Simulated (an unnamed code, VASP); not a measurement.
# Cross-check of Hf (Hafnium) between VASP and the unnamed code

Wanted: the spread between two codes on one cell, functional and k mesh. The cell is taken from a series of runs on this material, whose earlier steps may have relaxed, scaled, displaced or heated it; both programs get it as it stands.

Calculated with the unnamed code; plane waves, with VASP 6.6.1 beside it; PBE.

## 1. The starting structure

Symmetry: P6_3/mmc, No. 194, hexagonal system. The conventional cell has a = 3.204 Å, b = 3.204 Å, c = 5.073 Å, α = 90.00°, β = 90.00°, γ = 120.00°. Hf has 12 Hf at 3.14 to 3.20 Å nearest.

## 2. The unnamed code: zone-centre phonons, PBE

The unnamed code runs on its default PAW (the set named soft_2) files.

Second derivatives magnify differences that forces hide, and they need a tight electronic threshold.

input.yaml

```yaml
crystal:
  lattice:
    - [3.2043704354, 0.0, 0.0]
    - [-1.6021852177, 2.7750662002, 0.0]
    - [0.0, 0.0, 5.0726244145]
  atoms:
    - { symbol: Hf, position: [0.3333333333, 0.6666666667, 0.25] }
    - { symbol: Hf, position: [0.6666666667, 0.3333333333, 0.75] }
kpoints:
  mp_grid: { grid: [9, 9, 4] }
hamiltonian:
  xc: pbe
scf:
  occupations: { method: methfessel_paxton, width: 0.2 }
output:
  eigenvalues: true
phonons:
  method: dfpt
  qmesh: [3, 3, 2]
  temperatures: { t_max: 1000, t_step: 50 }
  qpath:
    path:
      - [[0.0, 0.0, 0.0], [0.5, 0.0, 0.0], [0.33333333, 0.33333333, 0.0], [0.0, 0.0, 0.0], [0.0, 0.0, 0.5], [0.5, 0.0, 0.5], [0.33333333, 0.33333333, 0.5], [0.0, 0.0, 0.5]]
      - [[0.5, 0.0, 0.5], [0.5, 0.0, 0.0]]
      - [[0.33333333, 0.33333333, 0.5], [0.33333333, 0.33333333, 0.0]]
    npoints: 10
  electrical_resistivity:
    mesh: [12, 12, 8]
    temperatures: [20.0, 50.0, 80.0, 100.0, 150.0, 200.0, 273.0, 300.0, 400.0, 500.0, 600.0, 800.0]
  superconductivity: { mesh: [12, 12, 8] }
```

Started as:

```
$ dft run input.yaml --threads 4 --pin off --max-ram 10240MiB --backend cpu --events-out ev --progress --plain --runs-dir out
```

Numbers of over 12 decimals in the logs are rounded to 6 here.

The program printed:

```text
Engine: dft, aarch64-unknown-linux-gnu
Pseudopotentials: kind: paw
Pseudopotential: Hf, paw, valence charge 26, recommended cutoff 420 eV (normal), Hf.paw
Functional definition: PBE
  parameter kappa = 0.804
  parameter beta = 0.066725
  exchange = pbe_x(kappa = kappa, mu = beta*pi^2/3)
  correlation = pbe_c(beta = beta)
Crystal: 2 atoms, lattice volume = 45.108 Å³
Basis set: ecut = 420 eV, 881 PW (Γ), exchange–correlation on 48×48×72 points (8 copies of the dense FFT grid, shifted against one another)
Bands: 32, of which v1, the nominal top of the filled ones, is band 26 counted from 1 (25 counted from 0)
Symmetry: 24 space group operations
k-points: 36 of 324
Non-local potential: Hf, projectors of the file, l = 0: 3, l = 1: 2, l = 2: 2, l = 3: 3
PAW form: soft (Blöchl's): semilocal exchange-correlation on the pseudo side does not see the compensation charge
PAW one-centre angular grid: Hf, 590 points (default); XC on 64 Gauss nodes
Initial density: superposition of atomic densities (neutral atoms: chi_scale 0, normalization atom), corrected by the library's trained network
Initial wavefunctions: pseudopotential atomic-orbital guess
Functional: x = pbe(κ = 0.804, μ = 0.219515), c = pbe(β = 0.066725)
SCF iter   1: F=—  HF=-31442.733564 eV  |F-HF|=—  |Δ(HF+E_count)|=         —  Δρ=3.31e-3  dr2=2.29e-3  ethr=1.77e-3  ⟨swp⟩=4.1  Hψ=3703  notcnv=0
preconditioner: auto → Kerker (q_TF=auto, 2.794 Å⁻¹)  [metal: Δε(μ)=0.108 eV  Ē_g=17.569 eV  σ=0.200 eV  W_gap=0.43  n_scr=22 (ndim 8)  ℏωp=38.3 eV  f_vac=0.000  D(μ)=1.20/eV (n_scr^D=2)]
SCF iter   2: F=—  HF=-31442.733863 eV  |F-HF|=—  |Δ(HF+E_count)|=   2.99e-4  S|Δr|=    0.00e0  Δρ=2.05e-3  dr2=9.68e-4  ethr=4.40e-6  ⟨swp⟩=2.2  Hψ=1793  notcnv=0
SCF iter   3: F=—  HF=-31442.734078 eV  |F-HF|=—  |Δ(HF+E_count)|=   2.16e-4  S|Δr|=    0.00e0  Δρ=2.93e-4  dr2=3.38e-5  ethr=1.86e-6  ⟨swp⟩=2.3  Hψ=1499  notcnv=0
SCF iter   4: F=—  HF=-31442.734066 eV  |F-HF|=—  |Δ(HF+E_count)|=   1.26e-5  S|Δr|=    0.00e0  Δρ=1.50e-4  dr2=6.04e-6  ethr=6.49e-8  ⟨swp⟩=2.1  Hψ=2087  notcnv=0
SCF iter   5: F=—  HF=-31442.734070 eV  |F-HF|=—  |Δ(HF+E_count)|=   4.00e-6  S|Δr|=    0.00e0  Δρ=5.76e-5  dr2=9.51e-7  ethr=1.16e-8  ⟨swp⟩=2.6  Hψ=2197  notcnv=0
SCF iter   6: F=—  HF=-31442.734066 eV  |F-HF|=—  |Δ(HF+E_count)|=   3.28e-6  S|Δr|=    0.00e0  Δρ=1.46e-5  dr2=6.10e-8  ethr=1.83e-9  ⟨swp⟩=2.1  Hψ=1836  notcnv=0
SCF iter   7: F=—  HF=-31442.734066 eV  |F-HF|=—  |Δ(HF+E_count)|=   2.25e-8  S|Δr|=    0.00e0  Δρ=3.50e-6  dr2=5.04e-9  ethr=1.17e-10  ⟨swp⟩=2.1  Hψ=2100  notcnv=0
SCF iter   8: F=—  HF=-31442.734066 eV  |F-HF|=—  |Δ(HF+E_count)|=   1.06e-9  S|Δr|=    0.00e0  Δρ=6.94e-7  dr2=3.02e-10  ethr=9.70e-12  ⟨swp⟩=2.6  Hψ=2072  notcnv=0
SCF iter   9: F=—  HF=-31442.734066 eV  |F-HF|=—  |Δ(HF+E_count)|=  1.31e-10  S|Δr|=    0.00e0  Δρ=1.51e-7  dr2=1.10e-11  ethr=1.00e-12  ⟨swp⟩=2.1  Hψ=1854  notcnv=0
SCF iter  10: F=-31442.734066 eV  HF=-31442.734066 eV  |F-HF|=7.28e-12  |Δ(HF+E_count)|=    0.00e0  S|Δr|=    0.00e0  Δρ=4.91e-8  dr2=6.92e-13  ethr=1.00e-12  ⟨swp⟩=7.2  Hψ=5563  notcnv=0
SCF 1 converged in 10 iterations: F = -31442.734066 eV  dr2 = 6.92e-13
  greatest PAW one-centre occupation: 0.998 electrons in one spin orbital (limit 2), on the Hf atom at site 1 (counted from 0), in its partial waves of l = 0
NSCF: frozen V_eff on 36 k-points
NSCF: frozen V_eff on 75 k-points
DFPT response loops at q = (0, 0, 0) (fractional): preconditioner auto → Kerker (q_TF=auto, 2.794 Å⁻¹) (partly filled bands, converged f_vac=0.000); β = 1.00, the filter's whole step (`scf.mixing.beta` (0.50) is not read by the response loops under this deck's `scf.mixing.preconditioner`; to damp them name `kerker` or `kerker_dos`, under which they read `scf.mixing.beta`, and type it under 1.00, their step now; both keys bind the ground state too); Broyden in place of MSR1
NSCF: frozen V_eff on 150 k-points
DFPT response loops at q = (0, 0, -0.5) (fractional): mixed as the last ones told, above
NSCF: frozen V_eff on 270 k-points
DFPT response loops at q = (0, 0.333333, 0) (fractional): mixed as the last ones told, above
NSCF: frozen V_eff on 270 k-points
DFPT response loops at q = (0, 0.333333, -0.5) (fractional): mixed as the last ones told, above
NSCF: frozen V_eff on 270 k-points
DFPT response loops at q = (0.333333, 0.333333, 0) (fractional): mixed as the last ones told, above
NSCF: frozen V_eff on 270 k-points
DFPT response loops at q = (0.333333, 0.333333, -0.5) (fractional): mixed as the last ones told, above
SCF iter   1: F=—  HF=-31442.733564 eV  |F-HF|=—  |Δ(HF+E_count)|=         —  Δρ=3.31e-3  dr2=2.29e-3  ethr=1.77e-3  ⟨swp⟩=4.1  Hψ=3703  notcnv=0
SCF iter   2: F=—  HF=-31442.733863 eV  |F-HF|=—  |Δ(HF+E_count)|=   2.99e-4  S|Δr|=    0.00e0  Δρ=2.05e-3  dr2=9.68e-4  ethr=4.40e-6  ⟨swp⟩=2.2  Hψ=1793  notcnv=0
[...]
q = [0.0000, 0.3333, 0.0000] (star 6, 3 solved perturbations on 135 of 324 k-point pairs; hermiticity 1.44e-9, symmetrization 3.82e-13): 60.59 67.11 113.55 114.67 115.07 133.99
  q = [0.0000, 0.3333, -0.5000] (star 6, 3 solved perturbations on 135 of 324 k-point pairs; hermiticity 2.03e-9, symmetrization 5.28e-13): 93.99 93.99 94.28 94.28 145.26 145.26
[...]
80.00      5.9903e0              no      5.9736e0      5.9736e0      6.0237e0        6.2788e0          5.5894e0
    100.00      8.2547e0              no      8.2329e0      8.2329e0      8.2981e0        8.5181e0          7.7000e0
    150.00      1.3653e1              no      1.3617e1      1.3617e1      1.3724e1        1.3951e1          1.2742e1
    200.00      1.8888e1              no      1.8835e1      1.8835e1      1.8993e1        1.9287e1          1.7635e1
    273.00      2.6472e1              no      2.6390e1      2.6390e1      2.6637e1        2.7090e1          2.4729e1
    300.00      2.9282e1              no      2.9187e1      2.9187e1      2.9473e1        3.0005e1          2.7358e1
    400.00      3.9763e1              no      3.9613e1      3.9613e1      4.0063e1        4.1043e1          3.7173e1
    500.00      5.0410e1              no      5.0191e1      5.0191e1      5.0849e1        5.2601e1          4.7147e1
    600.00      6.1257e1              no      6.0946e1      6.0946e1      6.1877e1        6.4841e1          5.7312e1
    800.00      8.3571e1              no      8.2994e1      8.2994e1      8.4724e1        9.1539e1          7.8228e1
  mean free path at 20 K (of a tensor a third of its trace): 1649 nm by what each carries, 1243 by the Fermi surface alone
  Hall coefficient in a weak field at 20 K (a third of the trace): 5.705e-11 m³/C (as a tensor it moves by 36.6 % between the two finest meshes); by each state's relaxation time: 1.052e-11 m³/C; by a constant relaxation time: -1.432e-10 m³/C
  mean free path at 50 K (of a tensor a third of its trace): 64.8 nm by what each carries, 55.1 by the Fermi surface alone
  Hall coefficient in a weak field at 50 K (a third of the trace): -7.328e-11 m³/C (as a tensor it moves by 21.7 % between the two finest meshes); by each state's relaxation time: -8.064e-11 m³/C; by a constant relaxation time: -1.422e-10 m³/C
  mean free path at 80 K (of a tensor a third of its trace): 25.8 nm by what each carries, 23.0 by the Fermi surface alone
  Hall coefficient in a weak field at 80 K (a third of the trace): -9.061e-11 m³/C (as a tensor it moves by 28.0 % between the two finest meshes); by each state's relaxation time: -8.563e-11 m³/C; by a constant relaxation time: -1.420e-10 m³/C
  mean free path at 100 K (of a tensor a third of its trace): 18.5 nm by what each carries, 16.7 by the Fermi surface alone
  Hall coefficient in a weak field at 100 K (a third of the trace): -9.244e-11 m³/C (as a tensor it moves by 30.6 % between the two finest meshes); by each state's relaxation time: -8.589e-11 m³/C; by a constant relaxation time: -1.420e-10 m³/C
  mean free path at 150 K (of a tensor a third of its trace): 11.1 nm by what each carries, 10.1 by the Fermi surface alone
  Hall coefficient in a weak field at 150 K (a third of the trace): -9.395e-11 m³/C (as a tensor it moves by 33.3 % between the two finest meshes); by each state's relaxation time: -8.666e-11 m³/C; by a constant relaxation time: -1.418e-10 m³/C
  mean free path at 200 K (of a tensor a third of its trace): 8.02 nm by what each carries, 7.30 by the Fermi surface alone
  Hall coefficient in a weak field at 200 K (a third of the trace): -9.533e-11 m³/C (as a tensor it moves by 34.3 % between the two finest meshes); by each state's relaxation time: -8.795e-11 m³/C; by a constant relaxation time: -1.414e-10 m³/C
  mean free path at 273 K (of a tensor a third of its trace): 5.72 nm by what each carries, 5.21 by the Fermi surface alone
  Hall coefficient in a weak field at 273 K (a third of the trace): -9.769e-11 m³/C (as a tensor it moves by 35.0 % between the two finest meshes); by each state's relaxation time: -9.031e-11 m³/C; by a constant relaxation time: -1.407e-10 m³/C
  mean free path at 300 K (of a tensor a third of its trace): 5.18 nm by what each carries, 4.71 by the Fermi surface alone
  Hall coefficient in a weak field at 300 K (a third of the trace): -9.864e-11 m³/C (as a tensor it moves by 35.3 % between the two finest meshes); by each state's relaxation time: -9.126e-11 m³/C; by a constant relaxation time: -1.404e-10 m³/C
  mean free path at 400 K (of a tensor a third of its trace): 3.82 nm by what each carries, 3.47 by the Fermi surface alone
  Hall coefficient in a weak field at 400 K (a third of the trace): -1.024e-10 m³/C (as a tensor it moves by 35.9 % between the two finest meshes); by each state's relaxation time: -9.504e-11 m³/C; by a constant relaxation time: -1.394e-10 m³/C
  mean free path at 500 K (of a tensor a third of its trace): 3.02 nm by what each carries, 2.74 by the Fermi surface alone
  Hall coefficient in a weak field at 500 K (a third of the trace): -1.071e-10 m³/C (as a tensor it moves by 36.1 % between the two finest meshes); by each state's relaxation time: -9.951e-11 m³/C; by a constant relaxation time: -1.387e-10 m³/C
  mean free path at 600 K (of a tensor a third of its trace): 2.50 nm by what each carries, 2.25 by the Fermi surface alone
  Hall coefficient in a weak field at 600 K (a third of the trace): -1.126e-10 m³/C (as a tensor it moves by 35.4 % between the two finest meshes); by each state's relaxation time: -1.047e-10 m³/C; by a constant relaxation time: -1.382e-10 m³/C
  mean free path at 800 K (of a tensor a third of its trace): 1.85 nm by what each carries, 1.65 by the Fermi surface alone
  Hall coefficient in a weak field at 800 K (a third of the trace): -1.259e-10 m³/C (as a tensor it moves by 32.4 % between the two finest meshes); by each state's relaxation time: -1.168e-10 m³/C; by a constant relaxation time: -1.374e-10 m³/C
  the resistivity times a path that all electrons share, by the Fermi surface of the deck's mesh alone (a third of the trace): 1.379e-15 Ω·m²
  not converged in the mesh (λ; λ_tr; the resistivity at 20 K by 34.17 %; the resistivity at 50 K by 41.60 %; the resistivity at 80 K by 42.75 %; the resistivity at 100 K by 42.76 %; the resistivity at 150 K by 42.10 %; the resistivity at 200 K by 41.10 %; the resistivity at 273 K by 39.53 %; the resistivity at 300 K by 38.97 %; the resistivity at 400 K by 36.96 %; the resistivity at 500 K by 35.06 %; the resistivity [...]
  vibrations of 18 cells: unjudged by the run; compare a larger repeat
  the changes of the potential over all sites missed a rigid shift's by 0.00 % (the site terms' by 0.02 %)
  at the force constants' own smearing the fine mesh and the k-points of their solves give squared frequencies that differ by 28.3 % of the larger at the most, at (0.3333, 0.3333, -0.5)
[the section on superconductivity is kept apart]
```

Run time: 2.6 min. Hardware: 4 threads of Arm Neoverse V2, shared host; peak memory 2.4 GiB.

Reading the cycles: dr2 is the Hartree energy of the density residual (eV), the measure of convergence; HF is the Harris–Foulkes estimate of the energy, which meets the free energy F at convergence.

(Continued in part 2 of 2.)

[Lines on the potential files, build, host, timing and source positions are cut from VASP's logs without a mark.]

[Logs are printed without paths, hosts, clocks, repeated set-up lines and the standing remarks that a program may print on its own settings, such as how far it seeks lower states.]

[Hosts, paths, dates, database ids (printed as entryN), source tags and the programs' standing remarks are cut or masked in the printed files.]

[VASP runs that did not converge can be left out without a line of their own.]
